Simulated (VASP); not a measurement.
# ZrTiNb (Fmm2) in VASP: single point with LDA

Aim: the single point of ZrTiNb with LDA.

All numbers are computed with VASP 6.6.1; they aren't measurements. Logs are shortened: lines on timing, memory, paths and dates and some standing lists are left out, and cuts for length are marked.

### 1 Starting point

It takes space group Fmm2 (No. 42, orthorhombic). The conventional cell has a = 3.453 Å, b = 4.691 Å, c = 14.487 Å, α = 90.00°, β = 90.00°, γ = 90.00°. Zr (site symmetry mm2) has 4 Zr at 2.91 Å and 2 Nb at 3.06 Å and 2 Ti at 3.09 Å as nearest neighbours. Ti (site symmetry mm2) is surrounded by 2 Nb at 2.76 Å and 4 Ti at 2.91 Å and 2 Zr at 3.09 Å. Nb (site symmetry mm2) is surrounded by 2 Ti at 2.76 Å and 4 Nb at 2.91 Å and 2 Zr at 3.06 Å.

The cell comes from a database or a generator and needn't be the stable form of this composition.

### 2 Single point, LDA

INCAR reads:

```
ALGO = Normal
EDIFF = 1E-6
ENCUT = 520
ISIF = 2
ISMEAR = 0
LASPH = True
LCHARG = False
LREAL = False
LWAVE = False
NBANDS = 26
NELM = 100
PREC = Accurate
SIGMA = 0.1
```

KPOINTS reads:

```
k-points
0
Gamma
  6 6 6
```

POSCAR reads:

```
ZrTiNb
1.0
    0.0000000000      2.3455140000      7.2434300000
    1.7266090000      0.0000000000      7.2434300000
    1.7266090000      2.3455140000      0.0000000000
Zr Ti Nb
1 1 1
Direct
    0.3340770000      0.3340770000      0.6659230000
    0.6574740000      0.6574740000      0.3425260000
    0.0084500000      0.0084500000      0.9915500000
```

Potentials or basis: VASP PAW LDA potentials, release 64 (Zr_sv, Ti_sv, Nb_sv).

Launch:

```bash
> cat potpaw_LDA.64/Zr_sv/POTCAR potpaw_LDA.64/Ti_sv/POTCAR potpaw_LDA.64/Nb_sv/POTCAR > POTCAR
> mpirun -np 1 vasp_std > vasp.out
```

OUTCAR:

```text
EDIFF = 1E-6
   ENCUT = 520
   ISIF = 2
   ISMEAR = 0
   LASPH = True
   LREAL = False
   NELM = 100
   PREC = Accurate

 ion  position               nearest neighbor table
   1  0.334  0.334  0.666-   3 3.06   3 3.06   2 3.09   2 3.09   3 3.45   3 3.45
   2  0.657  0.657  0.343-   3 2.76   3 2.76   1 3.09   1 3.09
   3  0.008  0.008  0.992-   2 2.76   2 2.76   1 3.06   1 3.06   1 3.45   1 3.45

  LATTYP: Found a face centered orthorhombic cell.
 ALAT       =     3.4532180000
 B/A-ratio  =     1.3584511606
 C/A-ratio  =     4.1951767887

  Lattice vectors:

 A1 = (   0.0000000000,   2.3455140000,   7.2434300000)
 A2 = (   1.7266090000,   0.0000000000,   7.2434300000)
 A3 = (   1.7266090000,   2.3455140000,   0.0000000000)

Analysis of symmetry for initial positions (statically):
=====================================================================
 Subroutine PRICEL returns:
 Original cell was already a primitive cell.

 Routine SETGRP: Setting up the symmetry group for a
 face centered orthorhombic supercell.

 Subroutine GETGRP returns: Found  4 space group operations
 (whereof  4 operations were pure point group operations)
 out of a pool of  8 trial point group operations.

The static configuration has the point symmetry C_2v.

Analysis of symmetry for dynamics (positions and initial velocities):
=====================================================================
 Subroutine PRICEL returns:
 Original cell was already a primitive cell.

 Routine SETGRP: Setting up the symmetry group for a
 face centered orthorhombic supercell.

 Subroutine GETGRP returns: Found  4 space group operations
 (whereof  4 operations were pure point group operations)
 out of a pool of  8 trial point group operations.

The dynamic configuration has the point symmetry C_2v.

 Subroutine INISYM returns: Found  4 space group operations
 (whereof  4 operations are pure point group operations),
 and found     1 'primitive' translations

----------------------------------------------------------------------------------------

                                     Primitive cell

  volume of cell :      58.6687

  direct lattice vectors                    reciprocal lattice vectors
     0.000000000  2.345514000  7.243430000    -0.289584961  0.213172891  0.069028071
     1.726609000  0.000000000  7.243430000     0.289584961 -0.213172891  0.069028071
     1.726609000  2.345514000  0.000000000     0.289584961  0.213172891 -0.069028071

  length of vectors
     7.613718808  7.446372056  2.912492843     0.366151616  0.366151616  0.366151616
[... 84 lines left out ...]
   LREAL  =      F    real-space projection
   EDIFFG = 0.1E-04   stopping-criterion for IOM
   NSW    =      0    number of steps for IOM
   IBRION =     -1    ionic relax: 0-MD 1-quasi-New 2-CG
   NFREE  =      0    steps in history (QN), initial steepest desc. (CG)
   ISIF   =      2    stress and relaxation
   ISYM   =      2    0-nonsym 1-usesym 2-fastsym
   POTIM  = 0.5000    time-step for ionic-motion
   TEBEG  =    0.0;   TEEND  =   0.0 temperature during run
   PSTRESS=    0.0 pullay stress
   NELECT =      37.0000    total number of electrons
   NUPDOWN=      -1.0000    fix difference up-down
   EMIN   =  10.00;   EMAX   =-10.00  energy-range for DOS
   EFERMI =   0.00;   METHOD = LEGACY
   ISMEAR =     0;   SIGMA  =   0.10  broadening in eV -4-tet -1-fermi 0-gaus
   EFERMI_NEDOS =   21; number of points for ismear=-14 and -15
   IALGO  =     38    algorithm
   IMIX   =      4    mixing-type and parameters
     AMIX     =   0.40;   BMIX     =  1.00
     AMIX_MAG =   1.60;   BMIX_MAG =  1.00
  volume/ion in A,a.u.               =      19.56       131.97
  Fermi-wavevector in a.u.,A,eV,Ry     =   1.403912  2.653010 26.816671  1.970970
  Thomas-Fermi vector in A             =   2.526527
   LORBIT       =      0    0 simple, 1 ext, 2 COOP (PROOUT), +10 PAW based schemes
   GGA     = CA    functional components
   LHFCALC =     F    Hartree Fock is set to
   AEXX    =    0.0000 exact exchange contribution
   IVDW    =     0    specifies the selected vdW correction
   LEPSILON=     F    determine dielectric tensor
   LRPA    =     F    only Hartree local field effects (RPA)
 non-spin polarized calculation
 Gauss-broadening in eV      SIGMA  =   0.10
  energy-cutoff  :      520.00
  volume of cell :       58.67
 maximum number of plane-waves:      1611
 NGX is ok and might be reduce to    60
   NGX = 29   NGY = 27   NGZ = 11

 number of electron      36.9999999 magnetization

 Free energy of the ion-electron system (eV)
  ---------------------------------------------------
  ext. energy  EPLUGINS =         0.00000000
  ---------------------------------------------------
  free energy    TOTEN  =       -28.70531964 eV

  energy without entropy =      -28.67715787  energy(sigma->0) =      -28.69123875

 E-fermi :   9.0585     XC(G=0): -11.8737

 val. band max:        9.0463603729   @ k =   0.3333  -0.0000  -0.0000
 cond. band min:       9.0607387570   @ k =   0.5000   0.3333  -0.0000
 fundamental gap:      0.0143783840
 Fermi energy:         9.0584829873

 k-point     1 :       0.0000    0.0000    0.0000
  band No.  band energies     occupation
      1     -46.8595      2.00000
      2     -44.9747      2.00000
      3     -38.9029      2.00000
      4     -23.5139      2.00000
      5     -23.3206      2.00000
      6     -23.2673      2.00000
[... 685 lines left out ...]
     25      11.3357      0.00000
     26      11.3776      0.00000

 [... further k-points ...]

------------------------ aborting loop because EDIFF is reached ----------------------------------------

  FORCE on cell =-STRESS in cart. coord.  units (eV):
  Direction    XX          YY          ZZ          XY          YZ          ZX
  --------------------------------------------------------------------------------------
  -------------------------------------------------------------------------------------
  Total       -3.2105208     -3.4542397     -3.6813316      0.0000000      0.0000000      0.0000000
  in kB      -87.6758079    -94.3315043   -100.5331368      0.0000000      0.0000000      0.0000000
  external PRESSURE =     -94.1801496 kB  Pullay stress =       0.0000000 kB

 VOLUME and BASIS-vectors are now :
 -----------------------------------------------------------------------------
  energy-cutoff  :      520.00
  volume of cell :       58.67
      direct lattice vectors                 reciprocal lattice vectors
     0.000000000  2.345514000  7.243430000    -0.289584961  0.213172891  0.069028071
     1.726609000  0.000000000  7.243430000     0.289584961 -0.213172891  0.069028071
     1.726609000  2.345514000  0.000000000     0.289584961  0.213172891 -0.069028071

 POSITION                                       TOTAL-FORCE (eV/Angst)
 -----------------------------------------------------------------------------------
      1.72661      2.34551      4.83973         0.000000      0.000000      0.008615
      1.72661      2.34551      9.52473         0.000000      0.000000     -0.109554
      1.72661      2.34551      0.12241         0.000000      0.000000      0.100939
 -----------------------------------------------------------------------------------
    total drift:                                0.000001      0.000001     -0.000314

  FREE ENERGIE OF THE ION-ELECTRON SYSTEM (eV)
  ---------------------------------------------------
  free  energy   TOTEN  =       -28.7053196406 eV

  energy  without entropy=      -28.6771578670  energy(sigma->0) =      -28.69123875
```

Run time: 2 min. Hardware: 1 thread of Intel Xeon Platinum 8375C at 2.90GHz (Ice Lake), shared host; peak memory 0.27 GiB.

What came out:

- Free energy: -28.7053 eV
- Pressure: -9.4 GPa
- Largest force: 0.110 eV/Å
- Band gap on the k mesh: none (metal or under the smearing width)

Forces in eV/Å, atoms in the order of the input:
```
Zr   0.000  0.000  0.009
Ti   0.000  0.000 -0.110
Nb   0.000  0.000  0.101
```

Stress tensor (GPa, compression positive):
```
 -8.77   0.00   0.00
  0.00  -9.43   0.00
  0.00   0.00 -10.05
```

Levels at points of the mesh, in eV from the Fermi level:
```tsv
k point	band 16	band 17	band 18	band 19	band 20	band 21
(0.00, 0.00, 0.00)	-1.25	-0.47	-0.12	0.56	0.62	0.70
(0.50, 0.00, 0.00)	-1.18	-0.74	-0.38	-0.05	0.48	1.80
(0.50, 0.50, 0.00)	-1.36	-0.10	0.21	0.34	0.65	1.03
(0.50, 0.00, 0.50)	-1.81	-1.60	-1.12	1.99	2.27	2.30
(0.00, 0.50, 0.50)	-1.81	-0.63	-0.46	0.25	0.40	1.91
```

Caveat: the k mesh is coarse (spacing up to 0.38 Å⁻¹), so the values aren't converged.
